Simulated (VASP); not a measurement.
## BeBrCl: accuracy against cost in the SCF threshold

Aim: find how far the SCF threshold must be pushed for BeBrCl, and what that costs. The atoms are off their equilibrium sites, so that forces can be compared too. The series runs use r2SCAN, on a cell relaxed with PBE. The SCF threshold tried: EDIFF = 0.01; EDIFF = 0.001; EDIFF = 1E-04; EDIFF = 1E-05; EDIFF = 1E-06; EDIFF = 1E-08. The cell is invented: it takes the structure of COD entry 9011173, CaClF (space group 129 there), with some of its atoms replaced by other elements, volume scaled by an estimate. It may not be a known or stable phase. Left out of this account: 5 further runs (self-consistent run: it ended just at its time limit, and its output was not read; self-consistent run: it shows nothing beyond the runs told).

Main program and level: VASP 6.6.1; PBE; plane waves and PAW (Br, Cl, Be), in the first sound run; inputs show where later runs differ.

### 1. Set-up

Before any relaxation, the start is as follows. Symmetry: P4/nmm, No. 129, tetragonal system. The conventional cell has a = 4.028 Å, b = 4.028 Å, c = 7.052 Å, α = 90.00°, β = 90.00°, γ = 90.00°. Nearest to Br lie 4 Be at 2.44 Å. Nearest to Cl lie 5 Be at 3.06 to 3.15 Å. Be has 4 Br at 2.44 Å nearest. It derives from CaClF. it takes the structure of COD entry 9011173, CaClF (space group 129 there), with some of its atoms replaced by other elements, volume scaled by an estimate. Farther neighbours and most contacts between anions are not listed.

Structure file:

```xyz
6
Lattice="4.0276 0.0000 0.0000 0.0000 4.0276 0.0000 0.0000 0.0000 7.0519" Properties=species:S:1:pos:R:3 pbc="T T T"
Br    0.0000    0.0000    0.0000
Br    2.0138    2.0138    0.0000
Cl    2.0138    0.0000    4.5358
Cl    0.0000    2.0138    2.5161
Be    2.0138    0.0000    1.3836
Be    0.0000    2.0138    5.6683
```

### 2. Rough relaxation of the start cell

The start is only an estimate, so a cheap relaxation brings it near a minimum before any careful run. PBE, the usual starting point, adds the gradient of the density.

Contents of INCAR:

```
SYSTEM = BeBrCl
PREC = Normal
ENCUT = 400
EDIFF = 1E-05
NELM = 60
ISMEAR = -1
SIGMA = 0.05
LREAL = .FALSE.
ALGO = Fast
GGA = PE
NBANDS = 22
LORBIT = 11
LWAVE = .FALSE.
LCHARG = .FALSE.
KPAR = 2
IBRION = 2
NSW = 40
ISIF = 3
EDIFFG = -0.04
```

Contents of POSCAR:

```
BeBrCl
1.0
    4.0275730000      0.0000000000      0.0000000000
    0.0000000000      4.0275730000      0.0000000000
    0.0000000000      0.0000000000      7.0518720000
Br Cl Be
2 2 2
Direct
    0.0000000000      0.0000000000      0.0000000000
    0.5000000000      0.5000000000      0.0000000000
    0.5000000000      0.0000000000      0.6432000000
    0.0000000000      0.5000000000      0.3568000000
    0.5000000000      0.0000000000      0.1962000000
    0.0000000000      0.5000000000      0.8038000000
```

Contents of KPOINTS:

```
Automatic mesh
0
Gamma
4 4 3
0 0 0
```

The projector-augmented-wave data sets are Br, Cl and Be (PBE family, release 64).

Run with:

```console
mpirun -np 2 vasp_std
```

The program printed:

```text
[banner, memory and clock lines left out]
running    2 mpi-ranks, on    1 nodes
[...]
LDA part: xc-table for (Slater+PW92), standard interpolation
 POSCAR, INCAR and KPOINTS ok, starting setup
[...]
entering main loop
       N       E                     dE             d eps       ncg     rms          rms(c)
DAV:   1     0.153451744350E+03    0.15345E+03   -0.11777E+04   528   0.102E+03
DAV:   2    -0.158659816269E+01   -0.15504E+03   -0.14468E+03   714   0.200E+02
DAV:   3    -0.140791592506E+02   -0.12493E+02   -0.12060E+02   688   0.618E+01
DAV:   4    -0.143191254466E+02   -0.23997E+00   -0.23923E+00   632   0.986E+00
[...]
RMM:  12    -0.131680929025E+02   -0.23497E-04   -0.27450E-04   512   0.842E-02    0.442E-02
RMM:  13    -0.131680790383E+02    0.13864E-04   -0.95078E-05   437   0.426E-02    0.216E-02
RMM:  14    -0.131680777696E+02    0.12687E-05   -0.25285E-05   378   0.220E-02
   1 F= -.13168078E+02 E0= -.13164192E+02  d E =-.131681E+02
[... from here on, the cycles between the ionic steps are left out ...]
   2 F= -.14166405E+02 E0= -.14166404E+02  d E =-.998327E+00
   4 F= -.14437168E+02 E0= -.14437137E+02  d E =-.126909E+01
   7 F= 0.28701360E+02 E0= 0.28711367E+02  d E =0.431385E+02
  10 F= -.17142182E+02 E0= -.17142182E+02  d E =-.270501E+01
  13 F= -.17249756E+02 E0= -.17249756E+02  d E =-.281259E+01
  16 F= -.17731036E+02 E0= -.17731036E+02  d E =-.374857E+00
  19 F= -.18394113E+02 E0= -.18394113E+02  d E =-.663076E+00
  22 F= -.18598932E+02 E0= -.18598927E+02  d E =-.938996E-01
  25 F= -.18976675E+02 E0= -.18976664E+02  d E =-.293724E+00
  28 F= -.19024749E+02 E0= -.19024749E+02  d E =-.326736E-01
  31 F= -.19153752E+02 E0= -.19153752E+02  d E =-.161676E+00
  34 F= -.19252259E+02 E0= -.19252259E+02  d E =-.985069E-01
  37 F= -.19253494E+02 E0= -.19253494E+02  d E =-.113521E-02
  39 F= -.19261277E+02 E0= -.19261277E+02  d E =-.891772E-02
  40 F= -.19265055E+02 E0= -.19265055E+02  d E =-.126964E-01
[...]
```

Elapsed: 2.2 min, on 2 MPI ranks of Intel Xeon Platinum 8488C (Sapphire Rapids), shared host; peak memory 0.29 GiB.

The logs omit lines about the potential files and the build; timing stands in the text.

From OUTCAR (step 2):

```text
 k-point     1 :       0.0000    0.0000    0.0000
  band No.  band energies     occupation
    ...
     12      -1.6522      2.00000
     13      -1.3719      2.00000
     14      -1.3719      2.00000
     15      -0.4302      2.00000
     16      -0.4302      2.00000
     17       1.3781      0.00000
     18       2.4924      0.00000
     19       5.5306      0.00000
     20       5.5306      0.00000
     21       6.2377      0.00000
    ...

  Total       -0.1516857     -0.1516857      0.8822124      0.0000000      0.0000000      0.0000000
  in kB       -1.5863931     -1.5863931      9.2265473      0.0000000      0.0000000      0.0000000
  external PRESSURE =       2.0179204 kB  Pullay stress =       0.0000000 kB

 POSITION                                       TOTAL-FORCE (eV/Angst)
 -----------------------------------------------------------------------------------
      0.00000      0.00000      0.00000        -0.000000      0.000000      0.000000
      2.35121      2.35121      0.00000        -0.000000     -0.000000      0.000000
      2.35121     -0.00000      2.84385         0.000000     -0.000000      0.024264
      0.00000      2.35121      4.08407        -0.000000      0.000000     -0.024264
      2.35121     -0.00000      1.03704        -0.000000      0.000000     -0.203297
      4.70241      2.35121      5.89088        -0.000000     -0.000000      0.203297
 -----------------------------------------------------------------------------------
    total drift:                                0.000000      0.000000      0.000000

  FREE ENERGIE OF THE ION-ELECTRON SYSTEM (eV)
  ---------------------------------------------------
  free  energy   TOTEN  =       -19.2650552218 eV

  energy  without entropy=      -19.2650551796  energy(sigma->0) =      -19.26505520

[... 19 further parts left out ...]
[key lines of the parts left out:]
E-fermi :   0.6350
```

CONTCAR:

```
BeBrCl
   1.00000000000000
     4.7024144297026238    0.0000000000000000    0.0000000000000000
     0.0000000000000000    4.7024144297026238    0.0000000000000000
     0.0000000000000000   -0.0000000000000000    6.9279174839051691
  Br              Cl              Be
     2     2     2
Direct
     0.0000000000000000    0.0000000000000000    0.0000000000000000
     0.5000000000000000    0.5000000000000000    0.0000000000000000
     0.5000000000000000    0.0000000000000000    0.4104908328282112
     0.0000000000000000    0.5000000000000000    0.5895091671717886
     0.5000000000000000    0.0000000000000000    0.1496896884829434
     1.0000000000000000    0.5000000000000000    0.8503103115170567
```

The relaxation used up its NSW steps before forces and stress met EDIFFG.

The next step goes on from the cell that it reached.

### 3. Second relaxation

A relaxation keeps the plane waves of the cell it began with, so it is repeated from the new cell, on a basis made for it.

INCAR is that of step 2.

Contents of POSCAR:

```
BeBrCl
1.0
    4.7024144297      0.0000000000      0.0000000000
    0.0000000000      4.7024144297      0.0000000000
    0.0000000000      0.0000000000      6.9279174839
Br Cl Be
2 2 2
Direct
    0.0000000000      0.0000000000      0.0000000000
    0.5000000000      0.5000000000      0.0000000000
    0.5000000000      0.0000000000      0.4104908328
    0.0000000000      0.5000000000      0.5895091672
    0.5000000000      0.0000000000      0.1496896885
    0.0000000000      0.5000000000      0.8503103115
```

KPOINTS is that of step 2.

Run with:

```console
mpirun -np 2 vasp_std
```

The program printed:

```text
[... set-up lines as in an earlier step ...]
 entering main loop
       N       E                     dE             d eps       ncg     rms          rms(c)
DAV:   1     0.172924106004E+03    0.17292E+03   -0.11199E+04   528   0.978E+02
DAV:   2    -0.468654301592E+01   -0.17761E+03   -0.16902E+03   730   0.203E+02
DAV:   3    -0.201120044004E+02   -0.15425E+02   -0.15318E+02   666   0.673E+01
DAV:   4    -0.203629701304E+02   -0.25097E+00   -0.25046E+00   670   0.106E+01
DAV:   5    -0.203684373964E+02   -0.54673E-02   -0.54657E-02   654   0.150E+00    0.841E+00
RMM:   6    -0.195303654515E+02    0.83807E+00   -0.11491E+00   528   0.447E+00    0.532E+00
RMM:   7    -0.193089452171E+02    0.22142E+00   -0.14705E+00   528   0.483E+00    0.208E+00
RMM:   8    -0.192888943779E+02    0.20051E-01   -0.30074E-01   528   0.262E+00    0.805E-01
RMM:   9    -0.192802846534E+02    0.86097E-02   -0.30445E-02   528   0.925E-01    0.384E-01
RMM:  10    -0.192831618608E+02   -0.28772E-02   -0.29097E-02   528   0.673E-01    0.318E-01
RMM:  11    -0.192816880705E+02    0.14738E-02   -0.10978E-02   528   0.472E-01    0.101E-01
RMM:  12    -0.192818072260E+02   -0.11916E-03   -0.89312E-04   537   0.180E-01    0.291E-02
RMM:  13    -0.192818330164E+02   -0.25790E-04   -0.21136E-04   520   0.699E-02    0.577E-03
RMM:  14    -0.192818362375E+02   -0.32211E-05   -0.28435E-05   373   0.303E-02
   1 F= -.19281836E+02 E0= -.19281836E+02  d E =-.192818E+02
 curvature:   0.00 expect dE= 0.000E+00 dE for cont linesearch  0.000E+00
 trial: gam= 0.00000 g(F)=  0.391E-02 g(S)=  0.616E-02 ort = 0.000E+00 (trialstep = 0.100E+01)
 search vector abs. value=  0.101E-01
 bond charge predicted
       N       E                     dE             d eps       ncg     rms          rms(c)
DAV:   1    -0.192914628554E+02   -0.96298E-02   -0.50891E-01   642   0.384E+00    0.825E-01
RMM:   2    -0.192839188882E+02    0.75440E-02   -0.20693E-02   528   0.863E-01    0.268E-01
RMM:   3    -0.192821428852E+02    0.17760E-02   -0.71786E-03   528   0.433E-01    0.132E-01
RMM:   4    -0.192819457012E+02    0.19718E-03   -0.12522E-03   545   0.218E-01    0.785E-02
RMM:   5    -0.192819196198E+02    0.26081E-04   -0.28286E-04   528   0.110E-01    0.282E-02
RMM:   6    -0.192819281442E+02   -0.85244E-05   -0.92998E-05   507   0.591E-02
   2 F= -.19281928E+02 E0= -.19281928E+02  d E =-.919067E-04
[... from here on, the cycles between the ionic steps are left out ...]
   3 F= -.19284341E+02 E0= -.19284341E+02  d E =-.250480E-02
   4 F= -.19288167E+02 E0= -.19288167E+02  d E =-.382552E-02
   5 F= -.19299159E+02 E0= -.19299158E+02  d E =-.148175E-01
   6 F= -.19317762E+02 E0= -.19317762E+02  d E =-.334215E-01
   7 F= -.19338026E+02 E0= -.19338026E+02  d E =-.536851E-01
   8 F= -.19341378E+02 E0= -.19341378E+02  d E =-.335163E-02
   9 F= -.19350659E+02 E0= -.19350659E+02  d E =-.126325E-01
  10 F= -.19366133E+02 E0= -.19366133E+02  d E =-.281064E-01
  11 F= -.19386492E+02 E0= -.19386492E+02  d E =-.484657E-01
  12 F= -.19395186E+02 E0= -.19395186E+02  d E =-.571600E-01
  13 F= -.19397019E+02 E0= -.19397019E+02  d E =-.589928E-01
  14 F= -.19396500E+02 E0= -.19396500E+02  d E =-.584733E-01
  15 F= -.19396835E+02 E0= -.19396835E+02  d E =-.334997E-03
 trial-energy change:   -0.000335  1 .order   -0.000200   -0.004581    0.004180
 step:   0.4520(harm=  0.4331)  dis= 0.01032  next Energy=   -19.397771 (dE=-0.127E-02)
 bond charge predicted
       N       E                     dE             d eps       ncg     rms          rms(c)
DAV:   1    -0.193972627782E+02   -0.42992E-03   -0.31134E-01   528   0.244E+00    0.470E-01
RMM:   2    -0.193978792775E+02   -0.61650E-03   -0.10974E-02   528   0.599E-01    0.642E-02
RMM:   3    -0.193978486501E+02    0.30627E-04   -0.16586E-03   528   0.247E-01    0.934E-02
RMM:   4    -0.193978005631E+02    0.48087E-04   -0.33529E-04   524   0.105E-01    0.570E-02
RMM:   5    -0.193977912831E+02    0.92800E-05   -0.16309E-04   494   0.608E-02    0.858E-03
RMM:   6    -0.193977909245E+02    0.35861E-06   -0.31097E-05   389   0.304E-02
  16 F= -.19397791E+02 E0= -.19397791E+02  d E =-.129140E-02
 curvature:  -0.90 expect dE=-0.162E-03 dE for cont linesearch -0.607E-05
 trial: gam= 0.00000 g(F)=  0.573E-04 g(S)=  0.123E-03 ort =-0.394E-03 (trialstep = 0.753E+00)
 search vector abs. value=  0.181E-03
 reached required accuracy - stopping structural energy minimisation
```

Elapsed: 77 s, on 2 MPI ranks; peak memory 0.32 GiB.

OUTCAR, selected parts (step 3):

```text
  LATTYP: Found a simple tetragonal cell.
 ALAT       =     4.7024144297
 C/A-ratio  =     1.4732681663

 Found     12 irreducible k-points:

   dimension x,y,z NGX =    24 NGY =   24 NGZ =   36
   dimension x,y,z NGXF=    48 NGYF=   48 NGZF=   72

   ENCUT  =  400.0 eV  29.40 Ry    5.42 a.u.   7.67  7.67 11.30*2*pi/ulx,y,z

   NELECT =      32.0000    total number of electrons

 E-fermi :  -0.5627

 k-point     1 :       0.0000    0.0000    0.0000
  band No.  band energies     occupation
    ...
     12      -2.7267      2.00000
     13      -1.9784      2.00000
     14      -1.9784      2.00000
     15      -1.6904      2.00000
     16      -1.6904      2.00000
     17       0.3496      0.00000
     18       1.6154      0.00000
     19       4.5540      0.00000
     20       4.5540      0.00000
     21       4.9307      0.00000
    ...

 k-point     2 :       0.2500    0.0000    0.0000
  band No.  band energies     occupation
    ...
     12      -2.9423      2.00000
     13      -2.0215      2.00000
     14      -1.9366      2.00000
     15      -1.8449      2.00000
     16      -1.7684      2.00000
     17       1.3931      0.00000
     18       3.1122      0.00000
     19       4.6930      0.00000
     20       4.8059      0.00000
     21       5.5850      0.00000
    ...

  Total       -0.0348281     -0.0348281      0.1136711      0.0000000      0.0000000      0.0000000
  in kB       -0.3163184     -0.3163184      1.0323922      0.0000000      0.0000000      0.0000000
  external PRESSURE =       0.1332518 kB  Pullay stress =       0.0000000 kB

  energy-cutoff  :      400.00
  volume of cell :      176.41
      direct lattice vectors                 reciprocal lattice vectors
     4.648828129  0.000000000  0.000000000     0.215107974  0.000000000  0.000000000
     0.000000000  4.648828129 -0.000000000     0.000000000  0.215107974  0.000000000
    -0.000000000 -0.000000000  8.162610203     0.000000000  0.000000000  0.122509831

 POSITION                                       TOTAL-FORCE (eV/Angst)
 -----------------------------------------------------------------------------------
      0.00000      0.00000      0.00000        -0.000000     -0.000000      0.000000
      2.32441      2.32441      0.00000        -0.000000      0.000000      0.000000
      2.32441     -0.00000      2.86110        -0.000000     -0.000000      0.014681
     -0.00000      2.32441      5.30151         0.000000      0.000000     -0.014681
      2.32441     -0.00000      1.04376         0.000000      0.000000     -0.019449
     -0.00000      2.32441      7.11885        -0.000000     -0.000000      0.019449
 -----------------------------------------------------------------------------------
    total drift:                                0.000000     -0.000000     -0.000000

  FREE ENERGIE OF THE ION-ELECTRON SYSTEM (eV)
  ---------------------------------------------------
  free  energy   TOTEN  =       -19.3977909245 eV

  energy  without entropy=      -19.3977909217  energy(sigma->0) =      -19.39779092

 reached required accuracy - stopping structural energy minimisation

 total charge
# of ion       s       p       d       tot
------------------------------------------
    1        1.615   3.253   0.018   4.886
    2        1.615   3.253   0.018   4.886
    3        1.599   3.565   0.000   5.164
    4        1.599   3.565   0.000   5.164
    5        0.348   0.516   0.000   0.864
    6        0.348   0.516   0.000   0.864
--------------------------------------------------
tot          7.125  14.668   0.036  21.829

[... 4 parts as in an earlier step ...]

[... 6 further parts left out ...]
```

The gap is read on the k-mesh alone, so it is an upper bound where the band edges lie off the mesh. This relaxation is a rough one on cheap settings, only to bring the start near its minimum. After so large a change of volume the plane waves of the start cell no longer fit, so the final stress carries a basis-set error. The run keeps the 16 symmetry operations of its start, so it cannot find a distortion of lower symmetry.

Step by step:

```tsv
step	energy less that of the first step (eV)	largest force (eV/Å)	pressure (GPa)	volume (Å³)
1	0.0000	0.2009	0.24	153.19
2	-0.0001	0.4091	-0.31	154.06
3	-0.0025	0.2105	-0.06	153.63
4	-0.0063	0.1998	0.03	153.80
5	-0.0173	0.2000	0.12	154.30
6	-0.0359	0.1727	0.41	155.26
7	-0.0562	0.0786	1.04	157.02
8	-0.0595	0.0871	0.98	157.57
9	-0.0688	0.1082	0.82	159.22
10	-0.0843	0.1392	0.55	162.52
11	-0.1047	0.1839	0.14	169.19
12	-0.1134	0.1733	-0.42	182.78
13	-0.1152	0.1542	-0.25	177.82
14	-0.1147	0.1446	-0.15	176.09
15	-0.1150	0.1493	0.15	176.67
16	-0.1160	0.0194	0.01	176.41
```

```tsv
cell as run	before	after	change
a (Å)	4.702	4.649	-1.1 %
b (Å)	4.702	4.649	-1.1 %
c (Å)	6.928	8.163	+17.8 %
volume (Å³/atom)	25.53	29.40	+15.2 %
```

The atoms that moved most (Å, as changes of fractional coordinates times the final cell):

```tsv
atom	dx	dy	dz	length
Cl4	0.000	0.000	0.490	0.490
Cl3	0.000	0.000	-0.490	0.490
Be6	0.000	0.000	0.178	0.178
Be5	0.000	0.000	-0.178	0.178
```

The relaxed structure:

```cif
data_structure
_symmetry_space_group_name_H-M 'P 1'
_symmetry_Int_Tables_number 1
_cell_length_a 4.6488
_cell_length_b 4.6488
_cell_length_c 8.1626
_cell_angle_alpha 90.000
_cell_angle_beta 90.000
_cell_angle_gamma 90.000
_cell_volume 176.41
loop_
_atom_site_label
_atom_site_type_symbol
_atom_site_fract_x
_atom_site_fract_y
_atom_site_fract_z
_atom_site_occupancy
Br1 Br 0.00000 0.00000 0.00000 1
Br2 Br 0.50000 0.50000 0.00000 1
Cl3 Cl 0.50000 0.00000 0.35051 1
Cl4 Cl 0.00000 0.50000 0.64949 1
Be5 Be 0.50000 0.00000 0.12787 1
Be6 Be 0.00000 0.50000 0.87213 1
```

A gap read on the k-mesh alone can miss the band edges.

This step gave:

```yaml
electrons: 32
bands: 22
irreducible_k_points: 12
symmetry_operations: 16
free_energy_toten: -19.40 eV
fermi_energy: -0.5627 eV
pressure: 0.01333 GPa
metallic: no
valence_top_at_k: 0.5, 0.5, 0
conduction_bottom_at_k: 0, 0, 0
least_direct_gap_at_k: 0, 0, 0
scf_cycles_over_all_ionic_steps: 124
gap_on_the_k_mesh: 1.873 eV
least_direct_gap_on_the_k_mesh: 2.04 eV
```

It ends with a largest force of 0.019 eV/Å and a pressure of 0.01 GPa.

[end of part 1 of 2]

[Lines on the potential files, build, host, timing and source positions are cut from VASP's logs without a mark.]

[Logs are printed without paths, hosts, clocks, repeated set-up lines and the standing remarks that a program may print on its own settings, such as how far it seeks lower states.]

[Hosts, paths, dates, database ids (printed as entryN), source tags and the programs' standing remarks are cut or masked in the printed files.]

[A measured line is paired with the nearest computed mode of its activity, which favours agreement.]

[In band tables of VASP the shares of atoms and orbitals are scaled to a sum of 1 inside the atoms' spheres.]
